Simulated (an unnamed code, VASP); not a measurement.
# InP: VASP beside the unnamed code, part 2 of 2

One calculation is typed for both programs; each brings its own data sets. How far apart do they land? The cell is taken from a series of runs on this material, whose earlier steps may have relaxed, scaled, displaced or heated it; both programs get it as it stands.

VASP 6.6.1 and the unnamed code.

So far: The starting structure; VASP: zone-centre phonons, PBE.

## Step 3: unnamed code: zone-centre phonons, PBE

Level of this step: the unnamed code beside VASP: Kohn-Sham DFT, plane waves, PBE (unnamed code).

The unnamed code runs on its PAW soft_1 files.

The same cell, functional and mesh now go to the unnamed code, which takes its cutoff from its data sets.

input.yaml reads:

```yaml
crystal:
  lattice:
    - [0.030116009, 3.0093410305, 2.9489910768]
    - [3.0093410305, 0.030116009, 2.9489910768]
    - [3.0394570395, 3.0394570395, -1.0e-10]
  atoms:
    - { symbol: P, position: [0.7515806879, 0.7515806879, 0.7484193121] }
    - { symbol: In, position: [-0.0015806879, -0.0015806879, 0.0015806879] }
kpoints:
  mp_grid: { grid: [20, 20, 20] }
hamiltonian:
  xc: pbe
  pseudopotentials: { kind: paw, paw: { folder: soft_1 } }
scf:
  occupations: { method: fixed }
output:
  eigenvalues: true
phonons:
  method: dfpt
```

On the command line:

```console
> dft run input.yaml --threads 4 --pin off --max-ram 10240MiB --backend cpu --events-out ev --progress --plain --runs-dir out
```

Numbers of over 12 decimals in the logs are rounded to 6 here.

The log of the run:

```text
zone centre: on kpoints.mp_grid the ground state, and the responses unless they are solved on pairs of k-points, stand on 2112 of the mesh's 8000 k-points, reduced under 2 symmetry operations, with k and −k counted as one. Each operation leaves every solved displacement unchanged or reverses it
Engine: dft, aarch64-unknown-linux-gnu
Pseudopotentials: kind: paw
Pseudopotential: P, paw, valence charge 5, recommended cutoff 420 eV (normal), soft_1/P.paw
Pseudopotential: In, paw, valence charge 13, recommended cutoff 420 eV (normal), soft_1/In.paw
Functional definition: PBE
  parameter kappa = 0.804
  parameter beta = 0.066725
  exchange = pbe_x(kappa = kappa, mu = beta*pi^2/3)
  correlation = pbe_c(beta = beta)
Crystal: 2 atoms, lattice volume = 53.408 Å³
Basis set: ecut = 420 eV, 1017 PW (Γ), exchange–correlation on 60×60×60 points (8 copies of the dense FFT grid, shifted against one another)
Bands: 13, of which v1, the nominal top of the filled ones, is band 9 counted from 1 (8 counted from 0)
Symmetry: 4 space group operations
k-points: 2112 of 8000 (irreducible under 2 space group operations, time reversal used)
Non-local potential: P, projectors of the file, l = 0: 2, l = 1: 2, l = 2: 1
Non-local potential: In, projectors of the file, l = 0: 2, l = 1: 2, l = 2: 2, l = 3: 1
PAW form: soft (Blöchl's): semilocal exchange-correlation on the pseudo side does not see the compensation charge
PAW one-centre angular grid: P, 110 points (default); XC on 64 Gauss nodes
PAW one-centre angular grid: In, 590 points (default); XC on 64 Gauss nodes
Initial density: superposition of atomic densities (chi_scale 0.1, normalization cell, long waves kept (reshape's long-wave potential 0.00 eV rms))
Initial wavefunctions: pseudopotential atomic-orbital guess
Functional: x = pbe(κ = 0.804, μ = 0.219515), c = pbe(β = 0.066725)
SCF iter   1: F=—  HF=-6354.275734 eV  |F-HF|=—  |Δ(HF+E_count)|=         —  Δρ=3.25e-2  dr2=8.28e-1  ethr=3.10e-3  ⟨swp⟩=5.0  Hψ=147986  notcnv=0  defer=4072
preconditioner: auto → none  [insulator: Δε(μ)=0.620 eV  Ē_g=14.266 eV  n_scr=14 (ndim 8)  ℏωp=21.6 eV  f_vac=0.000  ε∞_Penn≈3.3]
SCF iter   2: F=—  HF=-6354.081741 eV  |F-HF|=—  |Δ(HF+E_count)|=   1.94e-1  Δρ=1.53e-2  dr2=9.38e-2  ethr=3.10e-3  ⟨swp⟩=3.3  Hψ=58460  notcnv=0  defer=4110
SCF iter   3: F=—  HF=-6354.071753 eV  |F-HF|=—  |Δ(HF+E_count)|=   9.99e-3  Δρ=6.03e-3  dr2=1.52e-2  ethr=5.21e-4  ⟨swp⟩=2.4  Hψ=41937  notcnv=0  defer=4202
SCF iter   4: F=—  HF=-6354.071670 eV  |F-HF|=—  |Δ(HF+E_count)|=   8.33e-5  Δρ=9.06e-4  dr2=2.85e-4  ethr=8.42e-5  ⟨swp⟩=3.5  Hψ=52157  notcnv=0  defer=4221
SCF iter   5: F=—  HF=-6354.071629 eV  |F-HF|=—  |Δ(HF+E_count)|=   4.05e-5  Δρ=2.32e-4  dr2=1.35e-5  ethr=1.58e-6  ⟨swp⟩=2.0  Hψ=50688  notcnv=0  defer=4224
SCF iter   6: F=—  HF=-6354.071643 eV  |F-HF|=—  |Δ(HF+E_count)|=   1.41e-5  Δρ=2.73e-5  dr2=3.57e-7  ethr=7.48e-8  ⟨swp⟩=2.0  Hψ=35912  notcnv=0  defer=3047
SCF iter   7: F=—  HF=-6354.071644 eV  |F-HF|=—  |Δ(HF+E_count)|=   5.23e-7  Δρ=5.88e-6  dr2=2.42e-8  ethr=1.98e-9  ⟨swp⟩=2.0  Hψ=46464  notcnv=0  defer=121
SCF iter   8: F=—  HF=-6354.071644 eV  |F-HF|=—  |Δ(HF+E_count)|=   1.94e-9  Δρ=1.43e-6  dr2=1.31e-9  ethr=1.34e-10  ⟨swp⟩=2.0  Hψ=46464  notcnv=0  defer=119
SCF iter   9: F=-6354.071644 eV  HF=-6354.071644 eV  |F-HF|=1.27e-11  |Δ(HF+E_count)|=  1.32e-10  Δρ=2.24e-7  dr2=2.66e-11  ethr=1.00e-12  ⟨swp⟩=10.4  Hψ=207414  notcnv=0
SCF 1 converged in 9 iterations: F = -6354.071644 eV  dr2 = 2.66e-11
  greatest PAW one-centre occupation: 0.981 electrons in one spin orbital (limit 2), on the In atom at site 1 (counted from 0), in its partial waves of l = 2
DFPT response loops at Γ: preconditioner auto → none (the input reference at scf.mixing.eps_inf says where Resta's filter doesn't serve); β = 0.50; Broyden in place of MSR1
SCF converged after 9 iterations
Free energy (F): -6354.071644 eV
Harris-Foulkes:  -6354.071644 eV  (|F-HF|=1.27e-11)
Internal energy: -6354.071644 eV  (E = F + TS)
E sigma→0 (E₀):  -6354.071644 eV
Fermi energy:    6.350992 eV
--- Per-component energies (eV) ---
  E_band       = -62.238213
  E_kinetic    = 285.829343
  E_local      = -1366.467771  (includes V_loc(G=0)·N_el)
  E_nonlocal   = 359.507708
  E_hartree    = 546.958310
  E_xc         = -214.699159
  E_vxc        = -148.950590  (∫ρ·V_xc dr)
  E_paw        = -4768.318898  (= ΣΔE_a)
  E_vpaw       = -286.073612  (= ΣTr[D̂ρ^β])
  E_aug_tail   = 0.000141  (compensation charges beyond the density's cutoff)
  E_ewald      = -1196.881318
  E_smearing   = -0.000000  (= −TS)
  E_closure    = 0.000000  (closes the sum)
  Σ components = -6354.071644   (vs F -6354.071644, Δ=0.00e0)
--- Band table (eV; the first three rows and the last of 2112) ---
  k-point 0: bands = [... 5 lower, -4.8275, 6.2154, 6.3247, 6.3510, 6.6841, 10.3011, 10.3718, 10.4984]
  k-point 1: bands = [... 5 lower, -4.8016, 5.7561, 6.2859, 6.2948, 7.1063, 10.3146, 10.4067, 10.5418]
  k-point 2: bands = [... 5 lower, -4.7250, 5.0608, 6.2068, 6.2114, 7.5662, 10.3617, 10.5372, 10.6599]
  k-point 2111: bands = [... 5 lower, -2.6643, 0.8774, 4.0093, 4.1970, 8.0426, 8.5008, 15.2662, 15.4600]
--- Phonons (Γ-DFPT): 4 representative perturbations + reference, on 2112 of 8000 k-points (Σ response iterations 12) ---
  k mesh reduced under 2 symmetry operations, with k and −k counted as one. Each operation leaves every solved displacement unchanged or reverses it
  ASR residual: 3.444e-5 → 0.000e0 eV/Å²; symmetrization residual: 1.156e-6 eV/Å²
  ASR residual per site (eV/Å²): 1.44e-6 3.44e-5
  Γ frequencies (cm⁻¹): 0.00 0.00 0.00 278.03 279.38 283.79
  non-analytic LO–TO correction: not included (Born effective charges unavailable; polar crystals: no LO–TO splitting at Γ)
```

Wall time 3 min (4 threads of Arm Neoverse V1, shared host); peak memory 4 GiB.

## Step 4: Comparison

Known differences besides the potentials themselves: fixed occupations in the unnamed code, narrow Gaussian smearing in VASP; the cutoff is 420 eV in the unnamed code and 500 eV in VASP. Total energies have different zeros and are not compared.

Both answers:

| quantity | unnamed code | VASP | difference |
| --- | --- | --- | --- |
| optical mode 1 (cm⁻¹) | 278.0 | 276.9 | +0.41 % |
| optical mode 2 (cm⁻¹) | 279.4 | 278.3 | +0.38 % |
| optical mode 3 (cm⁻¹) | 283.8 | 282.6 | +0.42 % |

Modes are paired by rising frequency, not by their patterns, so a pair may set unlike modes beside each other; they are those without the splitting of longitudinal modes.

## Step 5: What came out

| Item | Value |
| --- | --- |
| r.m.s. difference of the optical zone-centre modes, each program's sorted by frequency (zone-centre phonons, PBE) | 1.1 cm⁻¹ |

In words: The r.m.s. difference of the optical zone-centre modes, each program's sorted by frequency is 1.1 cm⁻¹ (zone-centre phonons, PBE). How closely two codes agree says nothing of how well the functional describes the real material.

[Lines on the potential files, build, host, timing and source positions are cut from VASP's logs without a mark.]

[Logs are printed without paths, hosts, clocks, repeated set-up lines and the standing remarks that a program may print on its own settings, such as how far it seeks lower states.]

[Hosts, paths, dates, database ids (printed as entryN), source tags and the programs' standing remarks are cut or masked in the printed files.]

[VASP runs that did not converge can be left out without a line of their own.]
